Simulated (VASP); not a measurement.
# LiHPd (P4/mmm) in VASP: a series of runs

One crystal, LiHPd, is run at these levels: r2SCAN; tasks: single point.

Program: VASP 6.6.1. These are calculated values, not measurements. Logs are shortened: lines on timing, memory, paths and dates and some standing lists are left out, and cuts for length are marked.

## 1. The crystal as given

It takes space group P4/mmm (No. 123, tetragonal). The conventional cell has a = 2.779 Å, b = 2.779 Å, c = 3.904 Å, α = 90.00°, β = 90.00°, γ = 90.00°. Li (site symmetry 4/mmm) has 2 H at 1.95 Å as nearest neighbours. H (site symmetry 4/mmm) is surrounded by 2 Li at 1.95 Å and 4 Pd at 1.97 Å. Pd (site symmetry 4/mmm) is surrounded by 4 H at 1.97 Å.

The cell comes from a database or a generator and needn't be the stable form of this composition.

## 2. Single point, r2SCAN

Input file POSCAR:

```
LiHPd
1.0
    2.7794667000      0.0000000000      0.0000000000
    0.0000000000      2.7794667000      0.0000000000
    0.0000000000      0.0000000000      3.9043154300
Li H Pd
1 1 1
Direct
    0.5000000000      0.5000000000      0.5000000000
    0.5000000000      0.5000000000      0.0000000000
    0.0000000000      0.0000000000      0.0000000000
```

Input file INCAR.step1:

```
  ALGO = Normal
  EDIFF = 1E-4
  ENCUT = 520
  GGA = PE
  ISMEAR = 0
  LASPH = T
  LCHARG = F
  LREAL = F
  LWAVE = T
  NBANDS = 14
  NELM = 60
  PREC = Accurate
  SIGMA = 0.1
```

Input file INCAR.step2:

```
  ALGO = Normal
  EDIFF = 1E-7
  ENCUT = 520
  ISIF = 2
  ISMEAR = 0
  ISTART = 1
  LASPH = T
  LCHARG = T
  LELF = T
  LMIXTAU = T
  LREAL = F
  LVHAR = T
  LWAVE = F
  METAGGA = R2SCAN
  NBANDS = 14
  NELM = 60
  PREC = Accurate
  SIGMA = 0.1
```

Input file KPOINTS:

```
k-points
0
Gamma
  2 2 2
```

Potentials or basis: VASP PAW PBE potentials, release 64 (Li_sv, H, Pd).

Started as:

```sh
$ cat potpaw_PBE.64/Li_sv/POTCAR potpaw_PBE.64/H/POTCAR potpaw_PBE.64/Pd/POTCAR > POTCAR
$ cp INCAR.step1 INCAR
$ mpirun -np 1 vasp_std > vasp.out
$ cp INCAR.step2 INCAR
$ mpirun -np 1 vasp_std > vasp.out
```

OUTCAR:

```text
EDIFF = 1E-7
   ENCUT = 520
   ISIF = 2
   ISMEAR = 0
   ISTART = 1
   LASPH = T
   LREAL = F
   METAGGA = R2SCAN
   NELM = 60
   PREC = Accurate

 ion  position               nearest neighbor table
   1  0.500  0.500  0.500-   3 2.77   3 2.77   3 2.77   3 2.77   3 2.77   3 2.77   3 2.77   3 2.77

   2  0.500  0.500  0.000-   3 1.97   3 1.97   3 1.97   3 1.97
   3  0.000  0.000  0.000-   2 1.97   2 1.97   2 1.97   2 1.97   1 2.77   1 2.77   1 2.77   1 2.77
                             1 2.77   1 2.77   1 2.77   1 2.77

  LATTYP: Found a simple tetragonal cell.
 ALAT       =     2.7794667000
 C/A-ratio  =     1.4046994807

  Lattice vectors:

 A1 = (   2.7794667000,   0.0000000000,   0.0000000000)
 A2 = (   0.0000000000,   2.7794667000,   0.0000000000)
 A3 = (   0.0000000000,   0.0000000000,   3.9043154300)

Analysis of symmetry for initial positions (statically):
=====================================================================
 Subroutine PRICEL returns:
 Original cell was already a primitive cell.

 Routine SETGRP: Setting up the symmetry group for a
 simple tetragonal supercell.

 Subroutine GETGRP returns: Found 16 space group operations
 (whereof 16 operations were pure point group operations)
 out of a pool of 16 trial point group operations.

The static configuration has the point symmetry D_4h.

Analysis of symmetry for dynamics (positions and initial velocities):
=====================================================================
 Subroutine PRICEL returns:
 Original cell was already a primitive cell.

 Routine SETGRP: Setting up the symmetry group for a
 simple tetragonal supercell.

 Subroutine GETGRP returns: Found 16 space group operations
 (whereof 16 operations were pure point group operations)
 out of a pool of 16 trial point group operations.

The dynamic configuration has the point symmetry D_4h.

 Subroutine INISYM returns: Found 16 space group operations
 (whereof 16 operations are pure point group operations),
 and found     1 'primitive' translations

----------------------------------------------------------------------------------------

                                     Primitive cell

  volume of cell :      30.1625

  direct lattice vectors                    reciprocal lattice vectors
     2.779466700  0.000000000  0.000000000     0.359781249  0.000000000  0.000000000
     0.000000000  2.779466700  0.000000000     0.000000000  0.359781249  0.000000000
     0.000000000  0.000000000  3.904315430     0.000000000  0.000000000  0.256126847

  length of vectors
     2.779466700  2.779466700  3.904315430     0.359781249  0.359781249  0.256126847

  position of ions in fractional coordinates (direct lattice)
     0.500000000  0.500000000  0.500000000
     0.500000000  0.500000000  0.000000000
     0.000000000  0.000000000  0.000000000

  ion indices of the primitive-cell ions
   primitive index   ion index
                 1           1
                 2           2
                 3           3

----------------------------------------------------------------------------------------

 KPOINTS: k-points

Automatic generation of k-mesh.
 Grid dimensions read from file:
 generate k-points for:    2    2    2

 Generating k-lattice:

  Cartesian coordinates                     Fractional coordinates (reciprocal lattice)
     0.179890624  0.000000000  0.000000000     0.500000000  0.000000000  0.000000000
     0.000000000  0.179890624  0.000000000     0.000000000  0.500000000  0.000000000
     0.000000000  0.000000000  0.128063423     0.000000000  0.000000000  0.500000000

  Length of vectors
     0.179890624  0.179890624  0.128063423

  Shift w.r.t. Gamma in fractional coordinates (k-lattice)
     0.000000000  0.000000000  0.000000000

 Subroutine IBZKPT returns following result:
 ===========================================

 Found      6 irreducible k-points:

 Following reciprocal coordinates:
            Coordinates               Weight
  0.000000  0.000000  0.000000      1.000000
  0.500000  0.000000  0.000000      2.000000
  0.500000  0.500000  0.000000      1.000000
  0.000000  0.000000  0.500000      1.000000
  0.500000  0.000000  0.500000      2.000000
  0.500000  0.500000  0.500000      1.000000
   k-points           NKPTS =      6   k-points in BZ     NKDIM =      6   number of bands    NBANDS=     14
   number of dos      NEDOS =    301   number of ions     NIONS =      3
   total plane-waves  NPLWV =  17280
   dimension x,y,z NGX =    24 NGY =   24 NGZ =   30
   dimension x,y,z NGXF=    48 NGYF=   48 NGZF=   60
   ions per type =               1   1   1
   NGX,Y,Z   is equivalent  to a cutoff of  14.35, 14.35, 12.77 a.u.
   NGXF,Y,Z  is equivalent  to a cutoff of  28.71, 28.71, 25.55 a.u.
 SYSTEM =  unknown system
   PREC   = accura    normal or accurate (medium, high low for compatibility)
   ISTART =      1    job   : 0-new  1-cont  2-samecut
   ICHARG =      0    charge: 1-file 2-atom 10-const
   ISPIN  =      1    spin polarized calculation?
   LNONCOLLINEAR =      F non collinear calculations
   LSORBIT =      F    spin-orbit coupling
   LASPH  =      T    aspherical Exc in radial PAW
   ENCUT  =  520.0 eV  38.22 Ry    6.18 a.u.   5.17  5.17  7.26*2*pi/ulx,y,z
   NELM   =     60;   NELMIN=  2; NELMDL=  0     # of ELM steps
   EDIFF  = 0.1E-06   stopping-criterion for ELM
   LREAL  =      F    real-space projection
   EDIFFG = 0.1E-05   stopping-criterion for IOM
   NSW    =      0    number of steps for IOM
   IBRION =     -1    ionic relax: 0-MD 1-quasi-New 2-CG
   NFREE  =      0    steps in history (QN), initial steepest desc. (CG)
   ISIF   =      2    stress and relaxation
   ISYM   =      2    0-nonsym 1-usesym 2-fastsym
   POTIM  = 0.5000    time-step for ionic-motion
   TEBEG  =    0.0;   TEEND  =   0.0 temperature during run
   PSTRESS=    0.0 pullay stress
   NELECT =      14.0000    total number of electrons
   NUPDOWN=      -1.0000    fix difference up-down
   EMIN   =  10.00;   EMAX   =-10.00  energy-range for DOS
   EFERMI =   0.00;   METHOD = LEGACY
   ISMEAR =     0;   SIGMA  =   0.10  broadening in eV -4-tet -1-fermi 0-gaus
   EFERMI_NEDOS =   21; number of points for ismear=-14 and -15
   IALGO  =     38    algorithm
   IMIX   =      4    mixing-type and parameters
     AMIX     =   0.40;   BMIX     =  1.00
     AMIX_MAG =   1.60;   BMIX_MAG =  1.00
  volume/ion in A,a.u.               =      10.05        67.85
  Fermi-wavevector in a.u.,A,eV,Ry     =   1.267540  2.395303 21.859893  1.606657
  Thomas-Fermi vector in A             =   2.400682
   LORBIT       =      0    0 simple, 1 ext, 2 COOP (PROOUT), +10 PAW based schemes
   METAGGA = R2SCAN    functional components
   LHFCALC =     F    Hartree Fock is set to
   AEXX    =    0.0000 exact exchange contribution
   IVDW    =     0    specifies the selected vdW correction
   LEPSILON=     F    determine dielectric tensor
   LRPA    =     F    only Hartree local field effects (RPA)
 non-spin polarized calculation
 Gauss-broadening in eV      SIGMA  =   0.10
  energy-cutoff  :      520.00
  volume of cell :       30.16
 maximum number of plane-waves:       830
 NGX is ok and might be reduce to    24
   NGX = 11   NGY = 11   NGZ = 15

 number of electron      14.0000009 magnetization

 Free energy of the ion-electron system (eV)
  ---------------------------------------------------
  ext. energy  EPLUGINS =         0.00000000
  ---------------------------------------------------
  free energy    TOTEN  =       -29.42424297 eV

  energy without entropy =      -29.41013823  energy(sigma->0) =      -29.41719060

 E-fermi :   6.3485     XC(G=0): -11.5754

 val. band max:        6.3485216330   @ k =   0.5000   0.0000   0.5000
 cond. band min:       7.5537415627   @ k =   0.5000   0.0000   0.0000
 fundamental gap:      1.2052199297
 Fermi energy:         6.3485216330

 k-point     1 :       0.0000    0.0000    0.0000
  band No.  band energies     occupation
      1     -41.2157      2.00000
      2      -3.4440      2.00000
      3       1.3643      2.00000
      4       1.9744      2.00000
      5       4.3656      2.00000
      6       4.3656      2.00000
      7       4.6879      2.00000
      8       8.0206      0.00000
      9      12.1287      0.00000
     10      17.2771      0.00000
     11      17.2771      0.00000
     12      21.8422      0.00000
     13      22.3636      0.00000
     14      26.2225      0.00000

 k-point     2 :       0.5000    0.0000    0.0000
  band No.  band energies     occupation
      1     -41.1970      2.00000
      2       0.4509      2.00000
      3       1.3378      2.00000
      4       2.1225      2.00000
      5       2.7041      2.00000
      6       3.2238      2.00000
      7       4.5654      2.00000
      8       7.5537      0.00000
      9      13.3367      0.00000
     10      14.6265      0.00000
     11      15.6651      0.00000
     12      17.9636      0.00000
     13      22.8303      0.00000
     14      23.0860      0.00000

 k-point     3 :       0.5000    0.5000    0.0000
  band No.  band energies     occupation
      1     -41.1801      2.00000
      2      -2.2536      2.00000
      3       2.8767      2.00000
      4       2.8767      2.00000
      5       3.7659      2.00000
      6       5.7737      2.00000
      7       8.2115      0.00000
      8       8.2115      0.00000
      9      11.0573      0.00000
     10      12.9834      0.00000
     11      14.7739      0.00000
     12      17.6717      0.00000
     13      17.6717      0.00000
     14      21.2098      0.00000

 k-point     4 :       0.0000    0.0000    0.5000
  band No.  band energies     occupation
      1     -41.2146      2.00000
      2      -3.3436      2.00000
      3       1.4015      2.00000
      4       3.9554      2.00000
      5       3.9988      2.00000
      6       4.2221      2.00000
      7       4.2221      2.00000
      8       4.6923      2.00000
      9      17.0277      0.00000
     10      19.7985      0.00000
     11      20.2827      0.00000
     12      20.2827      0.00000
     13      20.7930      0.00000
     14      20.9572      0.00000

 k-point     5 :       0.5000    0.0000    0.5000
  band No.  band energies     occupation
      1     -41.1967      2.00000
      2       0.3829      2.00000
      3       1.5753      2.00000
      4       1.8137      2.00000
      5       3.2507      2.00000
      6       4.4669      2.00000
      7       4.4773      2.00000
      8       6.3485      1.00000
      9       9.7925      0.00000
     10      13.7658      0.00000
     11      18.2847      0.00000
     12      22.3895      0.00000
     13      23.4396      0.00000
     14      25.2431      0.00000

 k-point     6 :       0.5000    0.5000    0.5000
  band No.  band energies     occupation
      1     -41.1794      2.00000
      2      -2.3609      2.00000
      3       2.3167      2.00000
      4       2.3167      2.00000
      5       4.6203      2.00000
      6       5.7754      2.00000
      7      10.8474      0.00000
      8      10.9812      0.00000
      9      10.9812      0.00000
     10      12.4348      0.00000
     11      13.3995      0.00000
     12      13.3995      0.00000
     13      16.0182      0.00000
     14      16.9193      0.00000

------------------------ aborting loop because EDIFF is reached ----------------------------------------

  FORCE on cell =-STRESS in cart. coord.  units (eV):
  Direction    XX          YY          ZZ          XY          YZ          ZX
  --------------------------------------------------------------------------------------
  -------------------------------------------------------------------------------------
  Total        1.1825237      1.1825237      1.3422642      0.0000000     -0.0000000      0.0000000
  in kB       62.8134422     62.8134422     71.2985591      0.0000000     -0.0000000      0.0000000
  external PRESSURE =      65.6418145 kB  Pullay stress =       0.0000000 kB

 VOLUME and BASIS-vectors are now :
 -----------------------------------------------------------------------------
  energy-cutoff  :      520.00
  volume of cell :       30.16
      direct lattice vectors                 reciprocal lattice vectors
     2.779466700  0.000000000  0.000000000     0.359781249  0.000000000  0.000000000
     0.000000000  2.779466700  0.000000000     0.000000000  0.359781249  0.000000000
     0.000000000  0.000000000  3.904315430     0.000000000  0.000000000  0.256126847

 POSITION                                       TOTAL-FORCE (eV/Angst)
 -----------------------------------------------------------------------------------
      1.38973      1.38973      1.95216         0.000000      0.000000      0.000000
      1.38973      1.38973      0.00000         0.000000      0.000000      0.000000
      0.00000      0.00000      0.00000         0.000000      0.000000      0.000000
 -----------------------------------------------------------------------------------
    total drift:                                0.000000      0.000000      0.000000

  FREE ENERGIE OF THE ION-ELECTRON SYSTEM (eV)
  ---------------------------------------------------
  free  energy   TOTEN  =       -29.4242429712 eV

  energy  without entropy=      -29.4101382316  energy(sigma->0) =      -29.41719060
```

It took 28 s on 1 thread of AMD EPYC 7R43 (Zen 3), shared host; peak memory 0.11 GiB.

Results:

```
Free energy            : -29.4242 eV
Band gap on the k mesh : none (metal or under the smearing width)
```

Levels at points of the mesh, in eV from the Fermi level:
```
           k point  band 4  band 5  band 6  band 7  band 8  band 9  band 10  band 11
(0.00, 0.00, 0.00)   -4.37   -1.98   -1.98   -1.66    1.67    5.78    10.93    10.93
(0.50, 0.00, 0.00)   -4.23   -3.64   -3.12   -1.78    1.21    6.99     8.28     9.32
(0.50, 0.50, 0.00)   -3.47   -2.58   -0.57    1.86    1.86    4.71     6.63     8.43
(0.00, 0.00, 0.50)   -2.39   -2.35   -2.13   -2.13   -1.66   10.68    13.45    13.93
(0.50, 0.00, 0.50)   -4.53   -3.10   -1.88   -1.87    0.00    3.44     7.42    11.94
(0.50, 0.50, 0.50)   -4.03   -1.73   -0.57    4.50    4.63    4.63     6.09     7.05
```

Caveat: the k mesh is coarse (spacing up to 1.13 Å⁻¹), so the values aren't converged; the cutoff is under 1.25 times the usual one of these potentials, so pressure, stress and relaxed cells hold a basis-set (Pulay) error; the PAW data sets were made with another functional, which shifts forces and pressure a little.

(Part 1 of 2 ends here.)
